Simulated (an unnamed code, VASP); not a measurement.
# SnH8N2Cl6 (Panichiite) in two plane-wave programs, part 2 of 2

One calculation is typed for both programs; each brings its own data sets. How far apart do they land? The two relaxations start from unlike cells of this crystal (the structure described is the unnamed code's start), so only their ends are compared.

VASP 6.6.1 and the unnamed code.

So far: The starting structure; VASP: relaxation of cell and atoms, PBEsol with D3(BJ).

## (3) the unnamed code: relaxation of cell and atoms, PBEsol with D3(BJ)

Level of this step: the unnamed code beside VASP: Kohn-Sham DFT, plane waves, PBEsol with D3(BJ) (unnamed code).

The unnamed code runs on its default PAW (the set named soft_2) files.

Its own start cell and the same functional and mesh now go to the unnamed code, which takes its cutoff from its data sets.

File input.yaml:

```yaml
crystal:
  lattice:
    - [0.0, 5.032, 5.032]
    - [5.032, 0.0, 5.032]
    - [5.032, 5.032, 0.0]
  atoms:
    - { symbol: Sn, position: [0.0, 0.0, 0.0] }
    - { symbol: Cl, position: [0.75869, 0.75869, 0.24131] }
    - { symbol: Cl, position: [0.24131, 0.24131, 0.75869] }
    - { symbol: Cl, position: [0.75869, 0.24131, 0.24131] }
    - { symbol: Cl, position: [0.75869, 0.24131, 0.75869] }
    - { symbol: Cl, position: [0.24131, 0.75869, 0.75869] }
    - { symbol: Cl, position: [0.24131, 0.75869, 0.24131] }
    - { symbol: "N", position: [0.75, 0.75, 0.75] }
    - { symbol: "N", position: [0.25, 0.25, 0.25] }
    - { symbol: H, position: [0.693, 0.693, 0.921] }
    - { symbol: H, position: [0.307, 0.079, 0.307] }
    - { symbol: H, position: [0.693, 0.693, 0.693] }
    - { symbol: H, position: [0.079, 0.307, 0.307] }
    - { symbol: H, position: [0.693, 0.921, 0.693] }
    - { symbol: H, position: [0.307, 0.307, 0.079] }
    - { symbol: H, position: [0.921, 0.693, 0.693] }
    - { symbol: H, position: [0.307, 0.307, 0.307] }
kpoints:
  mp_grid: { grid: [3, 3, 3] }
scf:
  occupations: { method: fixed }
hamiltonian:
  xc: pbesol
  dispersion: d3bj
relax:
  f_tol: 0.01
  max_steps: 90
  cell: {}
output:
  forces: true
  write_density: true
  write_potential: true
  elf: true
  volumetric_format: npy
```

On the command line:

```bash
> dft run input.yaml --threads 8 --pin off --max-ram 24576MiB --backend cpu --events-out ev --progress --plain --runs-dir out
```

Numbers of over 12 decimals in the logs are rounded to 6 here.

Log:

```text
Engine: dft, aarch64-unknown-linux-gnu
Pseudopotentials: kind: paw
Pseudopotential: Sn, paw, valence charge 14, recommended cutoff 420 eV (normal), Sn.paw
Pseudopotential: Cl, paw, valence charge 7, recommended cutoff 420 eV (normal), Cl.paw
Pseudopotential: N, paw, valence charge 5, recommended cutoff 420 eV (normal), N.paw
Pseudopotential: H, paw, valence charge 1, recommended cutoff 420 eV (normal), H.paw
Functional definition: PBEsol
  exchange = pbesol_x
  correlation = pbesol_c
Crystal: 17 atoms, lattice volume = 254.831 Å³
Basis set: ecut = 420 eV, 4957 PW (Γ), exchange–correlation on 96×96×96 points (8 copies of the dense FFT grid, shifted against one another)
Bands: 54, of which v1, the nominal top of the filled ones, is band 37 counted from 1 (36 counted from 0)
Symmetry: 48 space group operations
Space group: Fm-3m (ITA 225), of the structure as read, at distance tolerance 6.3e-5 Å
k-points: 4 of 27
Non-local potential: Sn, projectors of the file, l = 0: 2, l = 1: 2, l = 2: 2, l = 3: 2
Non-local potential: Cl, projectors of the file, l = 0: 2, l = 1: 2, l = 2: 2
Non-local potential: N, projectors of the file, l = 0: 2, l = 1: 2, l = 2: 1
Non-local potential: H, projectors of the file, l = 0: 2, l = 1: 1
PAW form: soft (Blöchl's): semilocal exchange-correlation on the pseudo side does not see the compensation charge
PAW frozen core: Sn, regenerated for the run's functional, and the local potential with it (the file was generated under x = pbe(κ = 0.804, μ = 0.219515), c = pbe(β = 0.066725))
PAW frozen core: Cl, regenerated for the run's functional, and the local potential with it (the file was generated under x = pbe(κ = 0.804, μ = 0.219515), c = pbe(β = 0.066725))
PAW frozen core: N, regenerated for the run's functional, and the local potential with it (the file was generated under x = pbe(κ = 0.804, μ = 0.219515), c = pbe(β = 0.066725))
PAW one-centre angular grid: Sn, 590 points (default); XC on 64 Gauss nodes
PAW one-centre angular grid: Cl, 110 points (default); XC on 64 Gauss nodes
PAW one-centre angular grid: N, 110 points (default); XC on 64 Gauss nodes
PAW one-centre angular grid: H, 110 points (default); XC on 64 Gauss nodes
Initial density: superposition of atomic densities (neutral atoms: chi_scale 0, normalization atom), corrected by the library's trained network
Initial wavefunctions: pseudopotential atomic-orbital guess
Functional: x = pbesol(κ = 0.804, μ = 0.123457), c = pbesol(β = 0.046)
SCF iter   1: F=—  HF=-13210.833428 eV  |F-HF|=—  |Δ(HF+E_count)|=         —  Δρ=4.91e-3  dr2=8.76e-2  ethr=1.77e-3  ⟨swp⟩=4.8  Hψ=814  notcnv=0  defer=52
preconditioner: auto → Resta (q_TF=auto, 2.220 Å⁻¹)  ε∞=2.7  [insulator: Δε(μ)=2.424 eV  Ē_g=14.089 eV  n_scr=58 (ndim 8)  ℏωp=18.6 eV  f_vac=0.039  ε∞_Penn≈2.7]
SCF iter   2: F=—  HF=-13210.813731 eV  |F-HF|=—  |Δ(HF+E_count)|=   1.97e-2  Δρ=2.09e-3  dr2=8.46e-3  ethr=1.18e-4  ⟨swp⟩=3.2  Hψ=352  notcnv=0  defer=60
SCF iter   3: F=—  HF=-13210.812152 eV  |F-HF|=—  |Δ(HF+E_count)|=   1.58e-3  Δρ=6.82e-4  dr2=1.01e-3  ethr=1.14e-5  ⟨swp⟩=2.0  Hψ=329  notcnv=0  defer=60
SCF iter   4: F=—  HF=-13210.812364 eV  |F-HF|=—  |Δ(HF+E_count)|=   2.12e-4  Δρ=1.44e-4  dr2=5.81e-5  ethr=1.37e-6  ⟨swp⟩=2.2  Hψ=262  notcnv=0  defer=60
SCF iter   5: F=—  HF=-13210.812291 eV  |F-HF|=—  |Δ(HF+E_count)|=   7.30e-5  Δρ=4.35e-5  dr2=3.83e-6  ethr=7.86e-8  ⟨swp⟩=2.0  Hψ=282  notcnv=0  defer=58
SCF iter   6: F=—  HF=-13210.812298 eV  |F-HF|=—  |Δ(HF+E_count)|=   6.55e-6  Δρ=1.32e-5  dr2=3.96e-7  ethr=5.17e-9  ⟨swp⟩=2.0  Hψ=299  notcnv=0  defer=59
SCF iter   7: F=-13210.812298 eV  HF=-13210.812298 eV  |F-HF|=3.53e-10  |Δ(HF+E_count)|=   2.67e-8  Δρ=3.93e-6  dr2=6.24e-8  ethr=1.35e-10  ⟨swp⟩=9.5  Hψ=1282  notcnv=0
SCF 1 converged in 7 iterations: F = -13210.812298 eV  dr2 = 6.24e-8
  greatest PAW one-centre occupation: 0.994 electrons in one spin orbital (limit 2), on the Sn atom at site 0 (counted from 0), in its partial waves of l = 2
relax step   1: F+E_penalty+E_count = -13210.81229798 eV  Δ(F+E_penalty+E_count) = +0.000e0 eV  max|allowed force component| = 1.105e0 eV/Å  Δτ_max = 0.0000 Å  P = +2.506 GPa  Ω = 254.831 Å³  (7 SCF iters, dr2 threshold 1.00e-7 eV, accepted)
[...]
relax step   8: F+E_penalty+E_count = -13211.26016449 eV  Δ(F+E_penalty+E_count) = -1.407e-3 eV  max|allowed force component| = 2.931e-3 eV/Å  Δτ_max = 0.0025 Å  P = -0.008 GPa  Ω = 233.604 Å³  energy of the carried Pulay correction = +1.061e-3 eV  (6 SCF iters, dr2 threshold 1.85e-8 eV, accepted)
[...]
relax step   9: F+E_penalty+E_count = -13211.25870942 eV  Δ(F+E_penalty+E_count) = +1.455e-3 eV  max|allowed force component| = 3.022e-3 eV/Å  Δτ_max = 0.0000 Å  P = -0.009 GPa  Ω = 233.604 Å³  stress off target by 8.90e-3 GPa  SCF on the basis re-selected at this cell (its energy is not comparable with the rows above)  (5 SCF iters)
basis re-selected at this cell: Δ(F+E_penalty+E_count) = +1.455e-3 eV, ΔP = -0.001 GPa vs the last step (what re-selecting the basis moved, of the pressure what is left beyond the Pulay correction that the steps carried, after the strain that the cell walked since its last selection, with what the two solves' SCF thresholds leave and, on support functions, any second-order correction that the steps lacked; it is no m [...]
SCF converged after 5 iterations
Free energy (F): -13211.258709 eV
Harris-Foulkes:  -13211.258709 eV  (|F-HF|=4.00e-11)
Internal energy: -13211.258709 eV  (E = F + TS)
E sigma→0 (E₀):  -13211.258709 eV
Fermi energy:    2.106453 eV
--- Per-component energies (eV) ---
  E_band       = -426.036099
  E_kinetic    = 1523.866112
  E_local      = -3751.455214  (includes V_loc(G=0)·N_el)
  E_nonlocal   = 251.249730
  E_hartree    = 1504.010558
  E_xc         = -1198.484935
  E_vxc        = -1061.384513  (∫ρ·V_xc dr)
  E_paw        = -8174.721516  (= ΣΔE_a)
  E_vpaw       = -396.324401  (= ΣTr[D̂ρ^β])
  E_aug_tail   = -0.008537  (compensation charges beyond the density's cutoff)
  E_ewald      = -3364.983498
  E_disp       = -1.543039  (pairwise vdW)
  E_core_change = 0.811630  (= ΣΔE_core)
  E_smearing   = -0.000000  (= −TS)
  E_closure    = -0.000000  (closes the sum)
  Σ components = -13211.258709   (vs F -13211.258709, Δ=0.00e0)
--- Forces (eV/Å), atoms counted from 1 ---
  atom   1  Sn     0.00000000     0.00000000    -0.00000000
  atom   2  Cl    -0.00000000    -0.00000000    -0.00302208
  atom   3  Cl     0.00000000     0.00000000     0.00302208
  atom   4  Cl     0.00302208     0.00000000     0.00000000
  atom   5  Cl    -0.00000000    -0.00302208    -0.00000000
  atom   6  Cl    -0.00302208    -0.00000000    -0.00000000
  atom   7  Cl     0.00000000     0.00302208     0.00000000
  atom   8  N     -0.00000000    -0.00000000    -0.00000000
  atom   9  N      0.00000000     0.00000000     0.00000000
  atom  10  H      0.00048455     0.00048455    -0.00048455
  atom  11  H     -0.00048455     0.00048455    -0.00048455
  atom  12  H     -0.00048455    -0.00048455    -0.00048455
  atom  13  H      0.00048455    -0.00048455    -0.00048455
  atom  14  H      0.00048455    -0.00048455     0.00048455
  atom  15  H     -0.00048455    -0.00048455     0.00048455
  atom  16  H     -0.00048455     0.00048455     0.00048455
  atom  17  H      0.00048455     0.00048455     0.00048455
  max |Σ_I F_I| component: 5.48e-18 eV/Å
--- Stress (GPa, compression-positive) ---
       -0.008898      -0.000000      -0.000000
       -0.000000      -0.008898      -0.000000
       -0.000000      -0.000000      -0.008898
  P = ⅓ Tr σ = -0.0089 GPa (-0.089 kbar)
--- Band table (eV) ---
  k-point 0: bands = [... 33 lower, 1.6309, 2.1065, 2.1065, 2.1065, 4.2255, 7.4174, 8.2075, 8.2075, ... 13 higher]
  k-point 1: bands = [... 33 lower, 1.6369, 1.8642, 1.8642, 1.8765, 5.0724, 8.0962, 8.3377, 8.9036, ... 13 higher]
  k-point 2: bands = [... 33 lower, 1.4449, 1.4449, 1.4465, 2.0929, 5.3465, 8.6415, 8.9841, 8.9841, ... 13 higher]
  k-point 3: bands = [... 33 lower, 1.3622, 1.5510, 1.5715, 1.8741, 5.6163, 8.7316, 9.3662, 9.4018, ... 13 higher]
--- Relaxed structure (7 steps of the walk, 7 accepted, 2 SCFs on fresh bases) ---
  F+E_penalty+E_count = -13211.25870942 eV   max|allowed force component| = 3.022e-3 eV/Å   (the final SCF, on the basis selected at the relaxed cell)
  cell:  # Å, volume = 233.6042 Å³
    - [0, 4.888214, 4.888214]
    - [4.888214, 0, 4.888214]
    - [4.888214, 4.888214, 0]
  atoms:
    - { symbol: Sn, position: [1.1029726697436597e-18, -4.058914076247109e-19, -1.9740073922732537e-19] }
    - { symbol: Cl, position: [0.750593, 0.750593, 0.249407] }
    - { symbol: Cl, position: [0.249407, 0.249407, 0.750593] }
    - { symbol: Cl, position: [0.750593, 0.249407, 0.249407] }
    - { symbol: Cl, position: [0.750593, 0.249407, 0.750593] }
    - { symbol: Cl, position: [0.249407, 0.750593, 0.750593] }
    - { symbol: Cl, position: [0.249407, 0.750593, 0.249407] }
    - { symbol: N, position: [0.750000, 0.750000, 0.750000] }
    - { symbol: N, position: [0.25, 0.25, 0.25] }
    - { symbol: H, position: [0.688725, 0.688725, 0.933825] }
    - { symbol: H, position: [0.311275, 0.066175, 0.311275] }
    - { symbol: H, position: [0.688725, 0.688725, 0.688725] }
    - { symbol: H, position: [0.066175, 0.311275, 0.311275] }
    - { symbol: H, position: [0.688725, 0.933825, 0.688725] }
    - { symbol: H, position: [0.311275, 0.311275, 0.066175] }
    - { symbol: H, position: [0.933825, 0.688725, 0.688725] }
    - { symbol: H, position: [0.311275, 0.311275, 0.311275] }
```

Elapsed: 10 s, on 8 threads of Arm Neoverse N1, shared host; peak memory 0.58 GiB.

The column dr2 measures how far the density is from self-consistency, as an energy; F and HF (Harris–Foulkes) agree once it is small.

## (4) Side by side

Known differences besides the potentials themselves: fixed occupations in the unnamed code, narrow Gaussian smearing in VASP; the cutoff is 420 eV in the unnamed code and 600 eV in VASP; the unnamed code makes its cores anew for this functional, VASP keeps those of its PBE data sets; the unnamed code adds a Pulay correction to the stress that steers its cell, VASP none. Total energies have different zeros and are not compared.

Compared:

```csv
quantity,unnamed code,VASP,difference
volume (Å³),233.60,232.75,+0.37 %
"edge a after relaxation, in the typed setting (Å)",6.913,6.904,+0.12 %
```

## (5) Results

```json
{
  "difference in volume (relaxation of cell and atoms, PBEsol with D3(BJ))": "0.37 %"
}
```

**Reading.** The difference in volume is 0.37 % (relaxation of cell and atoms, PBEsol with D3(BJ)), within the 1.2 % picked in this series as the mark of a large difference, as far as the stopping tolerances let one tell. VASP runs on this material, other cells and data sets included, that failed, so that no pair exists: relaxation of cell and atoms, r2SCAN (timeout). 1 further pair of this series is not shown here. Such differences can come from data sets, numerical settings and the points named under the comparisons, not from the functional's error against experiment.

[Lines on the potential files, build, host, timing and source positions are cut from VASP's logs without a mark.]

[Logs are printed without paths, hosts, clocks, repeated set-up lines and the standing remarks that a program may print on its own settings, such as how far it seeks lower states.]

[Hosts, paths, dates, database ids (printed as entryN), source tags and the programs' standing remarks are cut or masked in the printed files.]

[VASP runs that did not converge can be left out without a line of their own.]
